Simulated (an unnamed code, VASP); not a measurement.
# Cross-check of ZrO2 between VASP and the unnamed code, part 2 of 3

Aim: how closely do two programs agree when they are given the same cell, functional and k mesh? The cell is a member of a volume series, scaled by 0.92 from a relaxed one, so a pressure remains.

VASP 6.6.1 and the unnamed code.

So far: Set-up; the unnamed code: zone-centre phonons, LDA, volume scaled by 0.92.

## (3) VASP: zone-centre phonons, LDA, volume scaled by 0.92

Level of this step: LDA; plane waves and PAW (Zr_sv, O) (VASP).

The same cell, functional (in two slightly different forms), mesh and smearing now go to VASP, with its own data sets and cutoff.

Lines of VASP's logs that name or quote its potential files are left out.

The input, INCAR:

```
SYSTEM = ZrO2
PREC = Accurate
ENCUT = 560
EDIFF = 1E-08
NELM = 100
ISMEAR = 0
SIGMA = 0.03
LREAL = .FALSE.
ALGO = Normal
GGA = CA
NBANDS = 30
LASPH = .TRUE.
LORBIT = 11
LWAVE = .FALSE.
LCHARG = .FALSE.
KPAR = 8
IBRION = 6
NFREE = 2
POTIM = 0.015
NSW = 1
ISIF = 2
```

The input, POSCAR:

```
ZrO2
1.0
    3.4771988482      0.0000000000      0.0000000000
    0.0000000000      3.4771988482      0.0000000000
    0.0000000000      0.0000000000      4.9316185799
Zr O
2 4
Direct
    0.0000000000      0.0000000000      0.0000000000
    0.5000000000      0.5000000000      0.5000000000
    0.0000000000      0.5000000000      0.2307589389
    0.0000000000      0.5000000000      0.7307589389
    0.5000000000      0.0000000000      0.2692410611
    0.5000000000      0.0000000000      0.7692410611
```

The input, KPOINTS:

```
Automatic mesh
0
Gamma
6 6 4
0 0 0
```

The projector-augmented-wave data sets are Zr_sv and O (LDA family, release 64).

On the command line:

```console
$ mpirun -np 8 vasp_std
```

The log of the run:

```text
[banner, memory and clock lines left out]
running    8 mpi-ranks, on    1 nodes
 distrk:  each k-point on    1 cores,    8 groups
 distr:  one band on    1 cores,    1 groups

 POSCAR found type information on POSCAR ZrO
 POSCAR found :  2 types and       6 ions
|                                                                             |
|           W    W    AA    RRRRR   N    N  II  N    N   GGGG   !!!           |
|           W    W   A  A   R    R  NN   N  II  NN   N  G    G  !!!           |
|           W    W  A    A  R    R  N N  N  II  N N  N  G       !!!           |
|           W WW W  AAAAAA  RRRRR   N  N N  II  N  N N  G  GGG   !            |
|           WW  WW  A    A  R   R   N   NN  II  N   NN  G    G                |
|           W    W  A    A  R    R  N    N  II  N    N   GGGG   !!!           |
|                                                                             |
|     For optimal performance we recommend to set                             |
|       NCORE = 2 up to number-of-cores-per-socket                            |
|     NCORE specifies how many cores store one orbital (NPAR=cpu/NCORE).      |
|     This setting can greatly improve the performance of VASP for DFT.       |
|     The default, NCORE=1 might be grossly inefficient on modern             |
|     multi-core architectures or massively parallel machines. Do your        |
|     Unfortunately you need to use the default for GW and RPA                |
|     calculations (for HF NCORE is supported but not extensively tested      |
|     yet).                                                                   |
|                                                                             |

 LDA part: xc-table for (Slater(with rela. corr.)+CA(PZ))
 , standard interpolation
 POSCAR, INCAR and KPOINTS ok, starting setup
 FFT: planning ... GRIDC
 FFT: planning ... GRID_SOFT
 FFT: planning ... GRID
 WAVECAR not read
 entering main loop
       N       E                     dE             d eps       ncg     rms          rms(c)
DAV:   1     0.457620163133E+03    0.45762E+03   -0.29061E+04  1800   0.177E+03
DAV:   2    -0.428421217645E+02   -0.50046E+03   -0.47951E+03  2292   0.458E+02
DAV:   3    -0.728922087741E+02   -0.30050E+02   -0.29881E+02  2650   0.107E+02
DAV:   4    -0.744129788240E+02   -0.15208E+01   -0.15193E+01  2616   0.194E+01
DAV:   5    -0.744418092412E+02   -0.28830E-01   -0.28829E-01  2368   0.255E+00    0.438E+01
DAV:   6    -0.625640286073E+02    0.11878E+02   -0.59566E+01  2080   0.502E+01    0.193E+01
DAV:   7    -0.625645065236E+02   -0.47792E-03   -0.38199E+00  2556   0.113E+01    0.105E+01
DAV:   8    -0.624999307498E+02    0.64576E-01   -0.36252E-01  2108   0.439E+00    0.836E-01
DAV:   9    -0.624915895172E+02    0.83412E-02   -0.88296E-02  2270   0.162E+00    0.447E-01
DAV:  10    -0.624909091902E+02    0.68033E-03   -0.15803E-02  2074   0.977E-01    0.276E-01
DAV:  11    -0.624908315110E+02    0.77679E-04   -0.20174E-03  2126   0.345E-01    0.112E-01
DAV:  12    -0.624907852820E+02    0.46229E-04   -0.22100E-04  2116   0.105E-01    0.194E-02
DAV:  13    -0.624907863925E+02   -0.11105E-05   -0.18599E-05  2548   0.294E-02    0.104E-02
DAV:  14    -0.624907863525E+02    0.40050E-07   -0.39854E-07  2310   0.401E-03    0.141E-03
DAV:  15    -0.624907863544E+02   -0.18763E-08   -0.46825E-08  2190   0.104E-03
   1 F= -.62490786E+02 E0= -.62490786E+02  d E =-.397770E-46
[... from here on, the cycles between the ionic steps are left out ...]
   2 F= -.62489505E+02 E0= -.62489505E+02  d E =-.170430E-20
   3 F= -.62489505E+02 E0= -.62489505E+02  d E =-.983624E-14
   4 F= -.62487320E+02 E0= -.62487320E+02  d E =-.163791E-13
   5 F= -.62487320E+02 E0= -.62487320E+02  d E =-.170158E-13
   6 F= -.62489431E+02 E0= -.62489431E+02  d E =-.311482E-13
   7 F= -.62489431E+02 E0= -.62489431E+02  d E =-.310730E-13
   8 F= -.62488707E+02 E0= -.62488707E+02  d E =-.341574E-13
   9 F= -.62488707E+02 E0= -.62488707E+02  d E =-.340418E-13
  10 F= -.62489016E+02 E0= -.62489016E+02  d E =-.265880E-12
 Finite differences progress:
  Degree of freedom:   5/  5
  Displacement:        1/  2
  Total:               9/ 10
 bond charge predicted
       N       E                     dE             d eps       ncg     rms          rms(c)
DAV:   1    -0.624875086495E+02    0.15070E-02   -0.41735E+00  2880   0.114E+01    0.593E-01
DAV:   2    -0.624896217227E+02   -0.21131E-02   -0.45059E-02  3458   0.134E+00    0.414E-01
DAV:   3    -0.624889347059E+02    0.68702E-03   -0.38646E-03  3824   0.466E-01    0.126E-01
DAV:   4    -0.624889471924E+02   -0.12487E-04   -0.57731E-04  3326   0.175E-01    0.401E-02
DAV:   5    -0.624889424510E+02    0.47414E-05   -0.33583E-05  3662   0.447E-02    0.159E-02
DAV:   6    -0.624889410658E+02    0.13852E-05   -0.68704E-06  3502   0.202E-02    0.485E-03
DAV:   7    -0.624889407956E+02    0.27019E-06   -0.10888E-06  3626   0.794E-03    0.172E-03
DAV:   8    -0.624889407774E+02    0.18181E-07   -0.45422E-07  3476   0.456E-03    0.621E-04
DAV:   9    -0.624889407739E+02    0.35552E-08   -0.38352E-08  2790   0.151E-03
  11 F= -.62488941E+02 E0= -.62488941E+02  d E =-.538474E-17
 Finite differences progress:
  Degree of freedom:   5/  5
  Displacement:        2/  2
  Total:              10/ 10
```

OUTCAR, selected parts (step 3):

```text
ion  position               nearest neighbor table
   1  0.000  0.000  0.000-   3 2.08   6 2.08   3 2.08   6 2.08   5 2.19   4 2.19   5 2.19   4 2.19
                             2 3.48   2 3.48   2 3.48   2 3.48   2 3.48   2 3.48   2 3.48   2 3.48
   2  0.500  0.500  0.500-   4 2.08   5 2.08   5 2.08   4 2.08   3 2.19   6 2.19   3 2.19   6 2.19
                             1 3.48   1 3.48   1 3.48   1 3.48   1 3.48   1 3.48   1 3.48   1 3.48
   3  0.000  0.500  0.231-   1 2.08   1 2.08   2 2.19   2 2.19
   4  0.000  0.500  0.731-   2 2.08   2 2.08   1 2.19   1 2.19
   5  0.500  0.000  0.269-   2 2.08   2 2.08   1 2.19   1 2.19
   6  0.500  0.000  0.769-   1 2.08   1 2.08   2 2.19   2 2.19

  LATTYP: Found a simple tetragonal cell.
 ALAT       =     3.4771988482
 C/A-ratio  =     1.4182733848

 Subroutine GETGRP returns: Found 16 space group operations
 (whereof  8 operations were pure point group operations)

The static configuration has the point symmetry D_2d.
 The point group associated with its full space group is D_4h.

 Found     30 irreducible k-points:

   k-points           NKPTS =     30   k-points in BZ     NKDIM =     30   number of bands    NBANDS=     30

   dimension x,y,z NGX =    28 NGY =   28 NGZ =   40
   dimension x,y,z NGXF=    56 NGYF=   56 NGZF=   80

   ENCUT  =  560.0 eV  41.16 Ry    6.42 a.u.   6.71  6.71  9.52*2*pi/ulx,y,z

   NELECT =      48.0000    total number of electrons

 k-points in reciprocal lattice and weights: Automatic mesh
   0.00000000  0.00000000  0.00000000       0.007
   0.16666667  0.00000000  0.00000000       0.028
   0.33333333  0.00000000  0.00000000       0.028
   0.50000000  0.00000000  0.00000000       0.014
   0.16666667  0.16666667  0.00000000       0.028
   0.33333333  0.16666667  0.00000000       0.056
   0.50000000  0.16666667  0.00000000       0.028
   0.33333333  0.33333333  0.00000000       0.028
   0.50000000  0.33333333  0.00000000       0.028
[...]
0.50000000  0.33333333  0.50000000       0.028
   0.50000000  0.50000000  0.50000000       0.007

 average (electrostatic) potential at core
       1 -73.8339       2 -73.8768       3 -66.5973       4 -66.5918       5 -66.5948
       6 -66.5851

 E-fermi :   8.1047

 k-point     1 :       0.0000    0.0000    0.0000
  band No.  band energies     occupation
    ...
     20       6.4232      2.00000
     21       7.4958      2.00000
     22       7.5166      2.00000
     23       7.5319      2.00000
     24       7.8279      2.00000
     25      11.6481      0.00000
     26      11.9637      0.00000
     27      12.1947      0.00000
     28      13.3389      0.00000
     29      14.9998      0.00000
    ...

 k-point     2 :       0.1667    0.0000    0.0000
  band No.  band energies     occupation
    ...
     20       6.5292      2.00000
     21       6.9159      2.00000
     22       6.9244      2.00000
     23       7.5965      2.00000
     24       7.8195      2.00000
     25      12.1211      0.00000
     26      12.1882      0.00000
     27      12.4129      0.00000
     28      13.3431      0.00000
     29      15.1197      0.00000
    ...

 k-point     3 :       0.3333    0.0000    0.0000
  band No.  band energies     occupation
    ...
     20       5.7189      2.00000
     21       5.9372      2.00000
     22       6.9803      2.00000
     23       7.3968      2.00000
     24       7.6695      2.00000
     25      12.2723      0.00000
     26      12.3886      0.00000
     27      12.9508      0.00000
     28      13.3592      0.00000
     29      15.3664      0.00000
    ...

[...]
0.00000      1.73860      1.12302         0.000000      0.000000      0.243904
      0.00000      1.73860      3.60382         0.000000      0.000000     -0.185126
      1.73860      0.00000      1.32779         0.000000      0.000000      0.043116
      1.73860      0.00000      3.79360         0.000000      0.000000     -0.017266
 -----------------------------------------------------------------------------------
    total drift:                                0.000000      0.000000      0.000078

  FREE ENERGIE OF THE ION-ELECTRON SYSTEM (eV)
  ---------------------------------------------------
  free  energy   TOTEN  =       -62.4889407739 eV

  energy  without entropy=      -62.4889407739  energy(sigma->0) =      -62.48894077

 Eigenvectors and eigenvalues of the dynamical matrix
 ----------------------------------------------------

   1 f  =   22.336537 THz   140.344602 2PiTHz  745.066679 cm-1    92.376453 meV
             X         Y         Z           dx          dy          dz
      0.000000  0.000000  0.000000     0.000000   -0.000000    0.000000
      1.738599  1.738599  2.465809     0.000000   -0.000000    0.000000
      0.000000  1.738599  1.138015     0.000000    0.000000   -0.500000
      0.000000  1.738599  3.603824    -0.000000   -0.000000    0.500000
      1.738599  0.000000  1.327794    -0.000000   -0.000000   -0.500000
      1.738599  0.000000  3.793604     0.000000    0.000000    0.500000

   2 f  =   20.444793 THz   128.458425 2PiTHz  681.964898 cm-1    84.552833 meV
             X         Y         Z           dx          dy          dz
      0.000000  0.000000  0.000000     0.069311   -0.032784   -0.000000
      1.738599  1.738599  2.465809    -0.069311    0.032784   -0.000000
      0.000000  1.738599  1.138015    -0.062492    0.299107   -0.000000
      0.000000  1.738599  3.603824     0.632358   -0.029559   -0.000000
      1.738599  0.000000  1.327794     0.062492   -0.299107   -0.000000
      1.738599  0.000000  3.793604    -0.632358    0.029559    0.000000

   3 f  =   20.444793 THz   128.458425 2PiTHz  681.964898 cm-1    84.552833 meV
             X         Y         Z           dx          dy          dz
      0.000000  0.000000  0.000000    -0.032784   -0.069311   -0.000000
      1.738599  1.738599  2.465809     0.032784    0.069311   -0.000000
      0.000000  1.738599  1.138015     0.029559    0.632358   -0.000000
      0.000000  1.738599  3.603824    -0.299107   -0.062492   -0.000000
      1.738599  0.000000  1.327794    -0.029559   -0.632358    0.000000
      1.738599  0.000000  3.793604     0.299107    0.062492   -0.000000

   4 f  =   19.463683 THz   122.293927 2PiTHz  649.238579 cm-1    80.495288 meV
             X         Y         Z           dx          dy          dz
      0.000000  0.000000  0.000000     0.000000   -0.000000    0.087743
      1.738599  1.738599  2.465809    -0.000000    0.000000   -0.087743
      0.000000  1.738599  1.138015    -0.000000    0.000000   -0.496136
      0.000000  1.738599  3.603824     0.000000    0.000000    0.496136
      1.738599  0.000000  1.327794     0.000000   -0.000000    0.496136
      1.738599  0.000000  3.793604    -0.000000   -0.000000   -0.496136

   5 f  =   17.333500 THz   108.909590 2PiTHz  578.183312 cm-1    71.685562 meV
             X         Y         Z           dx          dy          dz
      0.000000  0.000000  0.000000    -0.028730    0.001649    0.000000
      1.738599  1.738599  2.465809     0.028730   -0.001649   -0.000000
      0.000000  1.738599  1.138015    -0.702243   -0.003801   -0.000000
      0.000000  1.738599  3.603824    -0.066250   -0.040295   -0.000000
      1.738599  0.000000  1.327794     0.702243    0.003801   -0.000000
      1.738599  0.000000  3.793604     0.066250    0.040295   -0.000000

   6 f  =   17.333500 THz   108.909590 2PiTHz  578.183312 cm-1    71.685562 meV
             X         Y         Z           dx          dy          dz
      0.000000  0.000000  0.000000     0.001649    0.028730    0.000000
      1.738599  1.738599  2.465809    -0.001649   -0.028730    0.000000
      0.000000  1.738599  1.138015     0.040295   -0.066250    0.000000
      0.000000  1.738599  3.603824     0.003801   -0.702243    0.000000
      1.738599  0.000000  1.327794    -0.040295    0.066250    0.000000
      1.738599  0.000000  3.793604    -0.003801    0.702243   -0.000000

   7 f  =   13.244821 THz    83.219667 2PiTHz  441.799686 cm-1    54.776155 meV
             X         Y         Z           dx          dy          dz
      0.000000  0.000000  0.000000     0.038225    0.219402   -0.000000
      1.738599  1.738599  2.465809     0.038225    0.219402   -0.000000
      0.000000  1.738599  1.138015     0.021894   -0.649107   -0.000000
      0.000000  1.738599  3.603824    -0.113091    0.125667   -0.000000
      1.738599  0.000000  1.327794     0.021894   -0.649107   -0.000000
      1.738599  0.000000  3.793604    -0.113091    0.125667   -0.000000

   8 f  =   13.244821 THz    83.219667 2PiTHz  441.799686 cm-1    54.776155 meV
             X         Y         Z           dx          dy          dz
      0.000000  0.000000  0.000000     0.219402   -0.038225    0.000000
      1.738599  1.738599  2.465809     0.219402   -0.038225   -0.000000
      0.000000  1.738599  1.138015     0.125667    0.113091   -0.000000
      0.000000  1.738599  3.603824    -0.649107   -0.021894   -0.000000
      1.738599  0.000000  1.327794     0.125667    0.113091   -0.000000
      1.738599  0.000000  3.793604    -0.649107   -0.021894   -0.000000

   9 f  =   11.453238 THz    71.962816 2PiTHz  382.038892 cm-1    47.366764 meV
             X         Y         Z           dx          dy          dz
      0.000000  0.000000  0.000000     0.000000   -0.000000   -0.701642
      1.738599  1.738599  2.465809     0.000000   -0.000000    0.701642
      0.000000  1.738599  1.138015    -0.000000   -0.000000   -0.062043
      0.000000  1.738599  3.603824    -0.000000    0.000000    0.062043
      1.738599  0.000000  1.327794    -0.000000   -0.000000    0.062043
      1.738599  0.000000  3.793604    -0.000000    0.000000   -0.062043

  10 f  =   10.762317 THz    67.621632 2PiTHz  358.992253 cm-1    44.509347 meV
             X         Y         Z           dx          dy          dz
      0.000000  0.000000  0.000000     0.000000   -0.000000   -0.360330
      1.738599  1.738599  2.465809     0.000000   -0.000000   -0.360330
      0.000000  1.738599  1.138015    -0.000000    0.000000    0.430211
      0.000000  1.738599  3.603824    -0.000000    0.000000    0.430211
      1.738599  0.000000  1.327794    -0.000000    0.000000    0.430211
      1.738599  0.000000  3.793604    -0.000000   -0.000000    0.430211

  11 f  =    8.519937 THz    53.532345 2PiTHz  284.194521 cm-1    35.235614 meV
             X         Y         Z           dx          dy          dz
      0.000000  0.000000  0.000000     0.010413   -0.283538   -0.000000
      1.738599  1.738599  2.465809     0.010413   -0.283538   -0.000000
      0.000000  1.738599  1.138015    -0.023746    0.029341    0.000000
      0.000000  1.738599  3.603824    -0.001078    0.646585    0.000000
      1.738599  0.000000  1.327794    -0.023746    0.029341   -0.000000
      1.738599  0.000000  3.793604    -0.001078    0.646585   -0.000000

  12 f  =    8.519937 THz    53.532345 2PiTHz  284.194521 cm-1    35.235614 meV
             X         Y         Z           dx          dy          dz
      0.000000  0.000000  0.000000    -0.283538   -0.010413   -0.000000
      1.738599  1.738599  2.465809    -0.283538   -0.010413    0.000000
      0.000000  1.738599  1.138015     0.646585    0.001078   -0.000000
      0.000000  1.738599  3.603824     0.029341    0.023746    0.000000
      1.738599  0.000000  1.327794     0.646585    0.001078    0.000000
      1.738599  0.000000  3.793604     0.029341    0.023746    0.000000

  13 f  =    5.188585 THz    32.600840 2PiTHz  173.072562 cm-1    21.458253 meV
             X         Y         Z           dx          dy          dz
      0.000000  0.000000  0.000000     0.694833   -0.102467    0.000000
      1.738599  1.738599  2.465809    -0.694833    0.102467    0.000000
      0.000000  1.738599  1.138015    -0.021046   -0.011538    0.000000
      0.000000  1.738599  3.603824    -0.078239   -0.003104    0.000000
      1.738599  0.000000  1.327794     0.021046    0.011538   -0.000000
      1.738599  0.000000  3.793604     0.078239    0.003104   -0.000000
    [... 42 further lines ...]
      0.000000  1.738599  3.603824    -0.037151    0.252410    0.000000
      1.738599  0.000000  1.327794    -0.037175    0.252246    0.000000
      1.738599  0.000000  3.793604    -0.037151    0.252410    0.000000

 ELASTIC MODULI CONTR FROM IONIC RELAXATION (kBar)
 Direction    XX          YY          ZZ          XY          YZ          ZX
 --------------------------------------------------------------------------------
 XX        -855.1462    510.8170   -443.6433      0.0000     -0.0000     -0.0000
 YY         510.8170   -855.1462   -443.6433      0.0000      0.0000     -0.0000
 ZZ        -443.6433   -443.6433  -1143.2047      0.0000     -0.0000     -0.0000
 XY           0.0000      0.0000      0.0000      0.0000      0.0000      0.0000
 YZ          -0.0000      0.0000     -0.0000      0.0000   -701.3663     -0.0000
 ZX          -0.0000     -0.0000     -0.0000      0.0000     -0.0000   -701.3665
 --------------------------------------------------------------------------------

 total charge
# of ion       s       p       d       tot
------------------------------------------
    1        2.195   6.088   1.492   9.775
    2        2.195   6.088   1.492   9.775
    3        1.557   3.581   0.000   5.138
    4        1.557   3.581   0.000   5.138
    5        1.557   3.581   0.000   5.138
    6        1.557   3.581   0.000   5.138
--------------------------------------------------
tot         10.619  26.499   2.985  40.103

[... 1 further part left out ...]
```

CONTCAR:

```
ZrO2
   1.00000000000000
     3.4771988482000000    0.0000000000000000    0.0000000000000000
     0.0000000000000000    3.4771988482000000    0.0000000000000000
     0.0000000000000000    0.0000000000000000    4.9316185799000003
  Zr              O
     2     4
Direct
     0.0000000000000000    0.0000000000000000    0.0000000000000000
     0.5000000000000000    0.5000000000000000    0.5000000000000000
     0.0000000000000000    0.5000000000000000    0.2277173411452341
     0.0000000000000000    0.5000000000000000    0.7307589389000029
     0.5000000000000000    0.0000000000000000    0.2692410610999971
     0.5000000000000000    0.0000000000000000    0.7692410610999971
```

(Continued in part 3 of 3.)

[Lines on the potential files, build, host, timing and source positions are cut from VASP's logs without a mark.]

[Logs are printed without paths, hosts, clocks, repeated set-up lines and the standing remarks that a program may print on its own settings, such as how far it seeks lower states.]

[Hosts, paths, dates, database ids (printed as entryN), source tags and the programs' standing remarks are cut or masked in the printed files.]
